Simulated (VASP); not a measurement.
# LaPt5 in VASP: single point with PBEsol

Aim: the single point of LaPt5 with PBEsol.

Everything below comes from runs of VASP 6.6.1. Logs are shortened: lines on timing, memory, paths and dates and some standing lists are left out, and cuts for length are marked.

## 1. The cell of the first run

The typed cell holds 6 atoms: a = 5.372 Å, b = 5.372 Å, c = 4.371 Å, α = 90.00°, β = 90.00°, γ = 120.00°.

## 2. Single point, PBEsol

File INCAR:

```
SYSTEM = LaPt5
  PREC = Accurate
  ENCUT = 520
  EDIFF = 1E-6
  ISMEAR = 0
  SIGMA = 0.2961
  LREAL = .FALSE.
  LASPH = .TRUE.
  NELM = 60
  ALGO = Normal
  ISIF = 2
  LWAVE = .FALSE.
  LCHARG = .FALSE.
  GGA = PS
  NBANDS = 40
```

File KPOINTS:

```
regular mesh
0
G
  7 7 8
  0 0 0
```

File POSCAR:

```
LaPt5
1.0
    5.3724750000      0.0000000000      0.0000000000
   -2.6862370000      4.6527040000      0.0000000000
    0.0000000000      0.0000000000      4.3713000000
Pt La
5 1
Direct
    0.3333000000      0.6667000000      0.0000000000
    0.6666000000      0.3333000000      0.0000000000
    0.5000000000      0.0000000000      0.5000000000
    0.5000000000      0.5000000000      0.5000000000
    0.0000000000      0.5000000000      0.5000000000
    0.0000000000      0.0000000000      0.0000000000
```

Potentials or basis: VASP PAW PBE potentials, release 64 (Pt, La).

Run with:

```
$ cat potpaw_PBE.64/Pt/POTCAR potpaw_PBE.64/La/POTCAR > POTCAR
$ mpirun -np 1 vasp_std > vasp.out
```

OUTCAR:

```text
SYSTEM = LaPt5
   PREC = Accurate
   ENCUT = 520
   EDIFF = 1E-6
   ISMEAR = 0
   LREAL = .FALSE.
   LASPH = .TRUE.
   NELM = 60
   ISIF = 2
   GGA = PS

 ion  position               nearest neighbor table
   1  0.333  0.667  0.000-   5 2.68   5 2.68   3 2.68   3 2.68   4 2.68   4 2.68   6 3.10   2 3.10
                             2 3.10   6 3.10   2 3.10   6 3.10
   2  0.667  0.333  0.000-   4 2.68   4 2.68   3 2.68   3 2.68   5 2.68   5 2.68   6 3.10   1 3.10
                             6 3.10   1 3.10   1 3.10   6 3.10
   3  0.500  0.000  0.500-   2 2.68   2 2.68   1 2.68   1 2.68   4 2.69   4 2.69   5 2.69   5 2.69
                             6 3.46   6 3.46   6 3.46   6 3.46
   4  0.500  0.500  0.500-   2 2.68   2 2.68   1 2.68   1 2.68   5 2.69   5 2.69   3 2.69   3 2.69
                             6 3.46   6 3.46   6 3.46   6 3.46
   5  0.000  0.500  0.500-   1 2.68   1 2.68   2 2.68   2 2.68   4 2.69   4 2.69   3 2.69   3 2.69
                             6 3.46   6 3.46   6 3.46   6 3.46
   6  0.000  0.000  0.000-   1 3.10   2 3.10   2 3.10   1 3.10   1 3.10   2 3.10   3 3.46   3 3.46
                             3 3.46   3 3.46   5 3.46   5 3.46   5 3.46   5 3.46   4 3.46   4 3.46

  LATTYP: Found a hexagonal cell.
 ALAT       =     5.3724750000
 C/A-ratio  =     0.8136473413

  Lattice vectors:

 A1 = (   5.3724750000,   0.0000000000,   0.0000000000)
 A2 = (  -2.6862370000,   4.6527040000,   0.0000000000)
 A3 = (   0.0000000000,   0.0000000000,   4.3713000000)

Analysis of symmetry for initial positions (statically):
=====================================================================
 Subroutine PRICEL returns:
 Original cell was already a primitive cell.

 Routine SETGRP: Setting up the symmetry group for a
 hexagonal supercell.

 Subroutine GETGRP returns: Found  4 space group operations
 (whereof  4 operations were pure point group operations)
 out of a pool of 24 trial point group operations.

The static configuration has the point symmetry C_2v.

Analysis of symmetry for dynamics (positions and initial velocities):
=====================================================================
 Subroutine PRICEL returns:
 Original cell was already a primitive cell.

 Routine SETGRP: Setting up the symmetry group for a
 hexagonal supercell.

 Subroutine GETGRP returns: Found  4 space group operations
 (whereof  4 operations were pure point group operations)
 out of a pool of 24 trial point group operations.

The dynamic configuration has the point symmetry C_2v.

 Subroutine INISYM returns: Found  4 space group operations
[... 103 lines left out ...]
   ENCUT  =  520.0 eV  38.22 Ry    6.18 a.u.   9.99  9.99  8.13*2*pi/ulx,y,z
   NELM   =     60;   NELMIN=  2; NELMDL= -5     # of ELM steps
   EDIFF  = 0.1E-05   stopping-criterion for ELM
   LREAL  =      F    real-space projection
[... 7 lines left out ...]
   TEBEG  =    0.0;   TEEND  =   0.0 temperature during run
   PSTRESS=    0.0 pullay stress
   NELECT =      61.0000    total number of electrons
   NUPDOWN=      -1.0000    fix difference up-down
   EMIN   =  10.00;   EMAX   =-10.00  energy-range for DOS
   EFERMI =   0.00;   METHOD = LEGACY
   ISMEAR =     0;   SIGMA  =   0.30  broadening in eV -4-tet -1-fermi 0-gaus
   EFERMI_NEDOS =   21; number of points for ismear=-14 and -15
   IALGO  =     38    algorithm
   IMIX   =      4    mixing-type and parameters
     AMIX     =   0.40;   BMIX     =  1.00
     AMIX_MAG =   1.60;   BMIX_MAG =  1.00
  volume/ion in A,a.u.               =      18.21       122.90
  Fermi-wavevector in a.u.,A,eV,Ry     =   1.347994  2.547339 24.722981  1.817088
  Thomas-Fermi vector in A             =   2.475699
   LORBIT       =      0    0 simple, 1 ext, 2 COOP (PROOUT), +10 PAW based schemes
   GGA     = PS    functional components
   LHFCALC =     F    Hartree Fock is set to
   AEXX    =    0.0000 exact exchange contribution
   IVDW    =     0    specifies the selected vdW correction
   LEPSILON=     F    determine dielectric tensor
   LRPA    =     F    only Hartree local field effects (RPA)
 non-spin polarized calculation
 Gauss-broadening in eV      SIGMA  =   0.30
  energy-cutoff  :      520.00
  volume of cell :      109.27
 maximum number of plane-waves:      2964
   NGX = 19   NGY = 19   NGZ = 17

 number of electron      60.9999993 magnetization

 Free energy of the ion-electron system (eV)
  ---------------------------------------------------
  ext. energy  EPLUGINS =         0.00000000
  ---------------------------------------------------
  free energy    TOTEN  =       -44.66614427 eV

  energy without entropy =      -44.49808571  energy(sigma->0) =      -44.58211499

 E-fermi :  10.1521     XC(G=0): -12.4924

 val. band max:       10.1485216382   @ k =   0.0000   0.1429   0.5000
 cond. band min:      10.1658397652   @ k =   0.1429   0.1429   0.3750
 fundamental gap:      0.0173181270
 Fermi energy:        10.1520849300

 k-point     1 :       0.0000    0.0000    0.0000
  band No.  band energies     occupation
      1     -21.9555      2.00000
      2      -5.8033      2.00000
      3      -5.8032      2.00000
      4      -5.6658      2.00000
      5       0.6742      2.00000
      6       3.3087      2.00000
[... 1021 lines left out ...]
     39      12.9582      0.00000
     40      13.0173      0.00000

 [... further k-points ...]

------------------------ aborting loop because EDIFF is reached ----------------------------------------

  FORCE on cell =-STRESS in cart. coord.  units (eV):
  Direction    XX          YY          ZZ          XY          YZ          ZX
  --------------------------------------------------------------------------------------
  -------------------------------------------------------------------------------------
  Total        0.4201143      0.4202338      0.2659887      0.0000000      0.0000000      0.0000000
  in kB        6.1600980      6.1618497      3.9001682      0.0000007      0.0000000      0.0000000
  external PRESSURE =       5.4073720 kB  Pullay stress =       0.0000000 kB

 VOLUME and BASIS-vectors are now :
 -----------------------------------------------------------------------------
  energy-cutoff  :      520.00
  volume of cell :      109.27
      direct lattice vectors                 reciprocal lattice vectors
     5.372475000  0.000000000  0.000000000     0.186133951  0.107464371  0.000000000
    -2.686237000  4.652704000  0.000000000     0.000000000  0.214928781  0.000000000
     0.000000000  0.000000000  4.371300000     0.000000000  0.000000000  0.228764898

 POSITION                                       TOTAL-FORCE (eV/Angst)
 -----------------------------------------------------------------------------------
     -0.00027      3.10196      0.00000         0.001761     -0.001212      0.000000
      2.68597      1.55075      0.00000         0.001761      0.001212      0.000000
      2.68624      0.00000      2.18565         0.000141      0.000000      0.000000
      1.34312      2.32635      2.18565        -0.001242      0.000798      0.000000
     -1.34312      2.32635      2.18565        -0.001242     -0.000798      0.000000
      0.00000      0.00000      0.00000        -0.001180      0.000000      0.000000
 -----------------------------------------------------------------------------------
    total drift:                               -0.000000      0.000000      0.000000

  FREE ENERGIE OF THE ION-ELECTRON SYSTEM (eV)
  ---------------------------------------------------
  free  energy   TOTEN  =       -44.6661442696 eV

  energy  without entropy=      -44.4980857075  energy(sigma->0) =      -44.58211499
```

It took 15 min on 1 thread of AMD EPYC, shared host; peak memory 0.42 GiB.

Results:

```
Free energy            : -44.6661 eV
Pressure               : 0.5 GPa
Band gap on the k mesh : zero (an odd number of electrons rules out a gap without spin polarisation)
```

Forces in eV/Å, atoms in the order of the input:
```
Pt   0.002 -0.001  0.000
Pt   0.002  0.001  0.000
Pt   0.000  0.000  0.000
Pt  -0.001  0.001  0.000
Pt  -0.001 -0.001  0.000
La  -0.001  0.000  0.000
```

Caveat: the PAW data sets were made with another functional, which shifts forces and pressure a little; spin-orbit coupling is left out, which moves the levels of the heavy elements.
